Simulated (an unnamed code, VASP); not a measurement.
## Be2C: VASP beside the unnamed code

One calculation is typed for both programs; each brings its own data sets and cutoff. How far apart do they land? The cell comes out of the VASP series on this material, whose earlier steps may have relaxed, scaled or displaced it; both programs get it as it stands.

Main program and level: unnamed code; plane waves, with VASP 6.6.1 beside it; single point at LDA and band structure at LDA.

## 1. The structure

The structure is cubic, space group Fm-3m (No. 225). Conventional cell: a = 4.330 Å, b = 4.330 Å, c = 4.330 Å, α = 90.00°, β = 90.00°, γ = 90.00°. Nearest to Be lie 4 C at 1.87 Å. C has 8 Be at 1.87 Å nearest. Farther neighbours are not listed.

As a file:

```xyz
3
Lattice="0.0000 2.1650 2.1650 2.1650 0.0000 2.1650 2.1650 2.1650 0.0000" Properties=species:S:1:pos:R:3 pbc="T T T"
Be    1.0825    1.0825    1.0825
Be    3.2475    3.2475    3.2475
C     0.0000    0.0000    0.0000
```

## 2. VASP: single point, LDA

With cell and atoms fixed, the geometry can't cause a difference; cores, projectors, grids and the points listed under the comparison can.

Lines of VASP's logs that name or quote its potential files are left out.

INCAR reads:

```
SYSTEM = Be2C
PREC = Accurate
ENCUT = 520
EDIFF = 1E-08
NELM = 100
ISMEAR = 0
SIGMA = 0.02
LREAL = .FALSE.
ALGO = Normal
GGA = CA
NBANDS = 10
LORBIT = 11
LWAVE = .FALSE.
LCHARG = .FALSE.
KPAR = 4
```

POSCAR reads:

```
Be2C
1.0
    0.0000000000      2.1650000000      2.1650000000
    2.1650000000      0.0000000000      2.1650000000
    2.1650000000      2.1650000000      0.0000000000
Be C
2 1
Direct
    0.2500000000      0.2500000000      0.2500000000
    0.7500000000      0.7500000000      0.7500000000
    0.0000000000      0.0000000000      0.0000000000
```

KPOINTS reads:

```
Automatic mesh
0
Gamma
12 12 12
0 0 0
```

KPOINTS_OPT reads:

```
points round the band edges
26
Reciprocal
  0.0000000000   0.0000000000   0.0000000000 1
  0.5000000000   0.5000000000   0.0000000000 1
 -0.0000000000  -0.0027565636  -0.0027565636 1
  0.0000000000   0.0027565636   0.0027565636 1
 -0.0027565636   0.0000000000  -0.0027565636 1
  0.0027565636   0.0000000000   0.0027565636 1
 -0.0027565636  -0.0027565636   0.0000000000 1
  0.0027565636   0.0027565636   0.0000000000 1
 -0.0000000000  -0.0103371136  -0.0103371136 1
  0.0000000000   0.0103371136   0.0103371136 1
 -0.0103371136   0.0000000000  -0.0103371136 1
  0.0103371136   0.0000000000   0.0103371136 1
 -0.0103371136  -0.0103371136   0.0000000000 1
  0.0103371136   0.0103371136   0.0000000000 1
  0.5000000000   0.4972434364  -0.0027565636 1
  0.5000000000   0.5027565636   0.0027565636 1
  0.4972434364   0.5000000000  -0.0027565636 1
  0.5027565636   0.5000000000   0.0027565636 1
  0.4972434364   0.4972434364   0.0000000000 1
  0.5027565636   0.5027565636   0.0000000000 1
  0.5000000000   0.4896628864  -0.0103371136 1
  0.5000000000   0.5103371136   0.0103371136 1
  0.4896628864   0.5000000000  -0.0103371136 1
  0.5103371136   0.5000000000   0.0103371136 1
  0.4896628864   0.4896628864   0.0000000000 1
  0.5103371136   0.5103371136   0.0000000000 1
```

Potentials, in the order of the species: Be and C (LDA family, release 64).

Command:

```bash
$ mpirun -np 4 vasp_std
```

Numbers of over 12 decimals in the logs are rounded to 6 here.

What it wrote:

```text
[banner, memory and clock lines left out]
running    4 mpi-ranks, on    1 nodes
 distrk:  each k-point on    1 cores,    4 groups
 distr:  one band on    1 cores,    1 groups

 POSCAR found type information on POSCAR BeC
 POSCAR found :  2 types and       3 ions
 LDA part: xc-table for (Slater(with rela. corr.)+CA(PZ))
 , standard interpolation
 POSCAR, INCAR and KPOINTS ok, starting setup
 FFT: planning ... GRIDC
 FFT: planning ... GRID_SOFT
 FFT: planning ... GRID
 WAVECAR not read
 entering main loop
       N       E                     dE             d eps       ncg     rms          rms(c)
DAV:   1    -0.298565054470E+00   -0.29857E+00   -0.40722E+03  1440   0.731E+02
DAV:   2    -0.200438853294E+02   -0.19745E+02   -0.18723E+02  1934   0.109E+02
DAV:   3    -0.205942070184E+02   -0.55032E+00   -0.54859E+00  1832   0.161E+01
DAV:   4    -0.205961133304E+02   -0.19063E-02   -0.19058E-02  1720   0.101E+00
DAV:   5    -0.205961176007E+02   -0.42703E-05   -0.42702E-05  1708   0.456E-02    0.547E+00
DAV:   6    -0.194926766807E+02    0.11034E+01   -0.34562E+00  1540   0.953E+00    0.210E+00
DAV:   7    -0.194308326876E+02    0.61844E-01   -0.17766E-01  1840   0.287E+00    0.125E+00
DAV:   8    -0.194105415032E+02    0.20291E-01   -0.16640E-02  1500   0.961E-01    0.217E-01
DAV:   9    -0.194102874337E+02    0.25407E-03   -0.62068E-04  1662   0.152E-01    0.105E-01
DAV:  10    -0.194102851186E+02    0.23151E-05   -0.86594E-05  1846   0.651E-02    0.644E-03
DAV:  11    -0.194102843423E+02    0.77631E-06   -0.41719E-06  1714   0.122E-02    0.200E-03
DAV:  12    -0.194102843576E+02   -0.15244E-07   -0.11567E-07  1654   0.283E-03    0.255E-04
DAV:  13    -0.194102843558E+02    0.17307E-08   -0.12397E-09   956   0.255E-04
   1 F= -.19410284E+02 E0= -.19410284E+02  d E =-.270481E-16
 Start KPOINTS_OPT (optional k-point list driver)
k-point batch [1-26\26]
       N       E                     dE             ncg
DAV:   1     0.145352040763E+04   -0.39012E+04      528
DAV:   2     0.874453269025E+03   -0.57907E+03      784
DAV:   3     0.859033725485E+03   -0.15420E+02      672
DAV:   4     0.858988364139E+03   -0.45361E-01      724
DAV:   5     0.858988186368E+03   -0.17777E-03      644
DAV:   6     0.858988185193E+03   -0.11747E-05      690
DAV:   7     0.858988185186E+03   -0.73890E-08      718
```

Hardware: 4 MPI ranks of Intel Xeon 6975P-C (Granite Rapids), shared host.

Parts of OUTCAR (step 2):

```text
ion  position               nearest neighbor table
   1  0.250  0.250  0.250-   3 1.87   3 1.87   3 1.87   3 1.87   2 2.17   2 2.17   2 2.17   2 2.17
                             2 2.17   2 2.17
   2  0.750  0.750  0.750-   3 1.87   3 1.87   3 1.87   3 1.87   1 2.17   1 2.17   1 2.17   1 2.17
                             1 2.17   1 2.17
   3  0.000  0.000  0.000-   2 1.87   2 1.87   2 1.87   1 1.87   2 1.87   1 1.87   1 1.87   1 1.87

  LATTYP: Found a face centered cubic cell.
 ALAT       =     4.3300000000

 Subroutine GETGRP returns: Found 48 space group operations
 (whereof 48 operations were pure point group operations)

The static configuration has the point symmetry O_h .

 Found     72 irreducible k-points:

   k-points           NKPTS =     72   k-points in BZ     NKDIM =     72   number of bands    NBANDS=     10

   dimension x,y,z NGX =    24 NGY =   24 NGZ =   24
   dimension x,y,z NGXF=    48 NGYF=   48 NGZF=   48

   ENCUT  =  520.0 eV  38.22 Ry    6.18 a.u.   5.69  5.69  5.69*2*pi/ulx,y,z

   NELECT =       8.0000    total number of electrons

 k-points in reciprocal lattice and weights: Automatic mesh
   0.00000000  0.00000000  0.00000000       0.001
   0.08333333  0.00000000  0.00000000       0.005
   0.16666667  0.00000000  0.00000000       0.005
   0.25000000  0.00000000  0.00000000       0.005
   0.33333333  0.00000000  0.00000000       0.005
   0.41666667  0.00000000  0.00000000       0.005
   0.50000000  0.00000000  0.00000000       0.002
   0.08333333  0.08333333  0.00000000       0.003
   0.16666667  0.08333333  0.00000000       0.014
[...]
-0.33333333  0.50000000  0.16666667       0.007
  -0.25000000  0.50000000  0.25000000       0.003

 average (electrostatic) potential at core
       1 -29.1996       2 -29.1996       3 -50.4326

 E-fermi :   7.6276

 k-point     1 :       0.0000    0.0000    0.0000
  band No.  band energies     occupation
      1      -7.3392      2.00000
      2       7.5231      2.00000
      3       7.5231      2.00000
      4       7.5231      2.00000
      5      11.5459      0.00000
      6      11.5459      0.00000
      7      11.5459      0.00000
      8      14.3866      0.00000
      9      20.5391      0.00000
    ...

 k-point     2 :       0.0833    0.0000    0.0000
  band No.  band energies     occupation
      1      -7.2293      2.00000
      2       6.5485      2.00000
      3       7.2996      2.00000
      4       7.2996      2.00000
      5      11.8686      0.00000
      6      11.8686      0.00000
      7      12.2025      0.00000
      8      14.6202      0.00000
      9      19.7665      0.00000
    ...

 k-point     3 :       0.1667    0.0000    0.0000
  band No.  band energies     occupation
      1      -6.9022      2.00000
      2       4.6834      2.00000
      3       6.8242      2.00000
      4       6.8242      2.00000
      5      12.5182      0.00000
      6      12.5182      0.00000
      7      13.1059      0.00000
      8      15.2814      0.00000
      9      18.8135      0.00000
    ...

  Total       -1.0230340     -1.0230340     -1.0230340      0.0000000      0.0000000     -0.0000000
  in kB      -80.7601226    -80.7601226    -80.7601226      0.0000000      0.0000000     -0.0000000
  external PRESSURE =     -80.7601226 kB  Pullay stress =       0.0000000 kB

  energy-cutoff  :      520.00
  volume of cell :       20.30
      direct lattice vectors                 reciprocal lattice vectors
     0.000000000  2.165000000  2.165000000    -0.230946882  0.230946882  0.230946882
     2.165000000  0.000000000  2.165000000     0.230946882 -0.230946882  0.230946882
     2.165000000  2.165000000  0.000000000     0.230946882  0.230946882 -0.230946882

 POSITION                                       TOTAL-FORCE (eV/Angst)
 -----------------------------------------------------------------------------------
      1.08250      1.08250      1.08250        -0.000000     -0.000000      0.000000
      3.24750      3.24750      3.24750         0.000000      0.000000     -0.000000
      0.00000      0.00000      0.00000        -0.000000     -0.000000     -0.000000
 -----------------------------------------------------------------------------------
    total drift:                               -0.000000      0.000000     -0.000000

  FREE ENERGIE OF THE ION-ELECTRON SYSTEM (eV)
  ---------------------------------------------------
  free  energy   TOTEN  =       -19.4102843558 eV

  energy  without entropy=      -19.4102843558  energy(sigma->0) =      -19.41028436

 total charge
# of ion       s       p       d       tot
------------------------------------------
    1        0.423   0.843   0.000   1.266
    2        0.423   0.843   0.000   1.266
    3        0.795   1.701   0.000   2.496
--------------------------------------------------
tot          1.642   3.386   0.000   5.028

[... 3 further parts left out ...]
```

The gap is read on the k-mesh alone, so it is an upper bound where the band edges lie off the mesh.

## 3. The unnamed code: single point, LDA

The unnamed code runs on its default PAW (the set named soft_2) files.

The same cell, functional (in two slightly different forms), mesh and smearing now go to the unnamed code, which takes its cutoff from its data sets.

input.yaml reads:

```yaml
crystal:
  lattice:
    - [0.0, 2.165, 2.165]
    - [2.165, 0.0, 2.165]
    - [2.165, 2.165, 0.0]
  atoms:
    - { symbol: Be, position: [0.25, 0.25, 0.25] }
    - { symbol: Be, position: [0.75, 0.75, 0.75] }
    - { symbol: C, position: [0.0, 0.0, 0.0] }
hamiltonian:
  xc: lda
  pseudopotentials: { kind: paw }
kpoints:
  mp_grid: { grid: [12, 12, 12] }
scf:
  occupations: { method: gaussian, width: 0.02 }
  n_extra_bands: 4
output:
  forces: true
  stress: true
  eigenvalues: true
  write_density: true
  write_potential: true
  elf: true
  volumetric_format: npy
```

Command:

```bash
$ dft run input.yaml --threads 2 --pin off --max-ram 4608MiB --backend cpu --events-out ev --progress --plain --runs-dir out
```

What it wrote:

```text
scf.n_extra_bands = 4 over 4 filled bands (N_el = 8.0): the run solves 8 bands
Engine: dft, x86_64-unknown-linux-gnu
Pseudopotentials: kind: paw
Pseudopotential: Be, paw, valence charge 2, recommended cutoff 420 eV (normal), Be.paw
Pseudopotential: C, paw, valence charge 4, recommended cutoff 420 eV (normal), C.paw
Functional definition: SPW92
  exchange = slater_x
  correlation = pw_c
Crystal: 3 atoms, lattice volume = 20.296 Å³
Basis set: ecut = 420 eV, 411 PW (Γ)
Bands: 8, of which v1, the nominal top of the filled ones, is band 4 counted from 1 (3 counted from 0)
Symmetry: 48 space group operations
Space group: Fm-3m (ITA 225), of the structure as read, at distance tolerance 2.7e-5 Å
k-points: 72 of 1728
Non-local potential: Be, projectors of the file, l = 0: 2, l = 1: 2, l = 2: 1
Non-local potential: C, projectors of the file, l = 0: 2, l = 1: 2, l = 2: 1
PAW form: soft (Blöchl's): semilocal exchange-correlation on the pseudo side does not see the compensation charge
PAW frozen core: Be, regenerated for the run's functional, and the local potential with it (the file was generated under x = pbe(κ = 0.804, μ = 0.219515), c = pbe(β = 0.066725))
PAW frozen core: C, regenerated for the run's functional, and the local potential with it (the file was generated under x = pbe(κ = 0.804, μ = 0.219515), c = pbe(β = 0.066725))
PAW one-centre angular grid: Be, 110 points (default); XC on 64 Gauss nodes
PAW one-centre angular grid: C, 110 points (default); XC on 64 Gauss nodes
Initial density: superposition of atomic densities (neutral atoms: chi_scale 0, normalization atom), corrected by the library's trained network
Initial wavefunctions: pseudopotential atomic-orbital guess
Functional: x = slater, c = lda
SCF iter   1: F=—  HF=-420.334257 eV  |F-HF|=—  |Δ(HF+E_count)|=         —  Δρ=4.48e-3  dr2=2.50e-3  ethr=1.77e-3  ⟨swp⟩=6.0  Hψ=4376  notcnv=0
preconditioner: auto → none  [insulator: Δε(μ)=1.161 eV  Ē_g=13.786 eV  σ=0.020 eV  W_gap=1.00  n_scr=0 (ndim 8)  ℏωp=23.3 eV  f_vac=0.000  D(μ)=0.00/eV (n_scr^D=0)  ε∞_Penn≈3.9]
SCF iter   2: F=—  HF=-420.333259 eV  |F-HF|=—  |Δ(HF+E_count)|=   9.98e-4  Δρ=2.24e-3  dr2=3.82e-4  ethr=3.12e-5  ⟨swp⟩=1.9  Hψ=1334  notcnv=0
SCF iter   3: F=—  HF=-420.333063 eV  |F-HF|=—  |Δ(HF+E_count)|=   1.96e-4  Δρ=6.21e-4  dr2=6.99e-5  ethr=4.78e-6  ⟨swp⟩=2.4  Hψ=880  notcnv=0
SCF iter   4: F=—  HF=-420.333032 eV  |F-HF|=—  |Δ(HF+E_count)|=   3.10e-5  Δρ=2.49e-5  dr2=7.71e-8  ethr=8.73e-7  ⟨swp⟩=2.3  Hψ=806  notcnv=0
iter 5 did not close the SCF: its close was put off for the readings that it lacked (scf_convergence_deferred on its scf_iter line)
SCF iter   5: F=-420.333031 eV  HF=-420.333031 eV  |F-HF|=5.51e-9  |Δ(HF+E_count)|=   4.66e-8  Δρ=6.50e-6  dr2=6.79e-9  ethr=9.64e-10  ⟨swp⟩=2.0  Hψ=839  notcnv=0
SCF iter   6: F=-420.333031 eV  HF=-420.333031 eV  |F-HF|=8.15e-11  |Δ(HF+E_count)|=   2.61e-9  Δρ=8.72e-7  dr2=1.19e-10  ethr=8.49e-11  ⟨swp⟩=4.2  Hψ=2537  notcnv=0
SCF 1 converged in 6 iterations: F = -420.333031 eV  dr2 = 1.19e-10
  greatest PAW one-centre occupation: 0.614 electrons in one spin orbital (limit 2), on the C atom at site 2 (counted from 0), in its partial waves of l = 0
SCF converged after 6 iterations
Free energy (F): -420.333031 eV
Harris-Foulkes:  -420.333031 eV  (|F-HF|=8.15e-11)
Internal energy: -420.333031 eV  (E = F + TS)
E sigma→0 (E₀):  -420.333031 eV
Fermi energy:    9.947492 eV
--- Per-component energies (eV) ---
  E_band       = 23.776570
  E_kinetic    = 135.629611
  E_local      = -89.224801  (includes V_loc(G=0)·N_el)
  E_nonlocal   = 36.770066
  E_hartree    = 27.310663
  E_xc         = -88.765521
  E_vxc        = -103.353259  (∫ρ·V_xc dr)
  E_paw        = -202.044080  (= ΣΔE_a)
  E_vpaw       = -10.666467  (= ΣTr[D̂ρ^β])
  E_aug_tail   = 0.000009  (compensation charges beyond the density's cutoff)
  E_ewald      = -240.132385
  E_core_change = 0.123407  (= ΣΔE_core)
  E_smearing   = -0.000000  (= −TS)
  E_closure    = -0.000000  (closes the sum)
  Σ components = -420.333031   (vs F -420.333031, Δ=0.00e0)
--- Forces (eV/Å), atoms counted from 1 ---
  atom   1  Be     0.00000000     0.00000000     0.00000000
  atom   2  Be     0.00000000    -0.00000000     0.00000000
  atom   3  C     -0.00000000     0.00000000     0.00000000
  max |Σ_I F_I| component: 4.63e-17 eV/Å
--- Stress (GPa, compression-positive) ---
       -8.654530       0.000000       0.000000
        0.000000      -8.654530       0.000000
        0.000000       0.000000      -8.654530
  P = ⅓ Tr σ = -8.6545 GPa (-86.545 kbar)
--- Band table (eV; the first three rows and the last of 72) ---
  k-point 0: bands = ["-5.5069", "9.3550", "9.3550", "9.3550", "13.3844", "13.3844", "13.3844", "16.2031"]
  k-point 1: bands = ["-5.3971", "8.3821", "9.1325", "9.1325", "13.7068", "13.7068", "14.0395", "16.4383"]
  k-point 2: bands = ["-5.0701", "6.5169", "8.6574", "8.6574", "14.3558", "14.3558", "14.9380", "17.1047"]
  k-point 71: bands = ["-1.5776", "3.0827", "3.4967", "3.4967", "15.0346", "17.4652", "18.8561", "18.8561"]
```

It took 0.73 s on 2 threads of Intel Xeon Platinum 8488C (Sapphire Rapids), shared host; peak memory 0.32 GiB; 1.2 s of CPU time.

In the SCF lines HF is the Harris–Foulkes energy and dr2 the Hartree energy of the density residual, in eV; the loop may stop once dr2 is under the threshold and the program's other checks hold. Hψ counts applications of the Hamiltonian.

The run ends at a pressure of -8.65 GPa.

## 4. Differences

Known differences besides the PAW data sets themselves: the two LDA forms differ slightly; the cutoff is 420 eV in the unnamed code and 520 eV in VASP; the unnamed code makes its cores anew for this functional, VASP keeps those of its LDA data sets. Total energies have different zeros and are not compared.

Compared:

| quantity | unnamed code | VASP | difference |
| --- | --- | --- | --- |
| pressure (GPa) | -8.65 | -8.08 | -0.58 |
| gap on the k mesh (eV) | 1.185 | 1.177 | +0.008 |

The unnamed code's pressure holds a Pulay correction of 0.36 GPa; VASP's holds none.

[end of part 1 of 2]

[Lines on the potential files, build, host, timing and source positions are cut from VASP's logs without a mark.]

[Logs are printed without paths, hosts, clocks, repeated set-up lines and the standing remarks that a program may print on its own settings, such as how far it seeks lower states.]

[Hosts, paths, dates, database ids (printed as entryN), source tags and the programs' standing remarks are cut or masked in the printed files.]
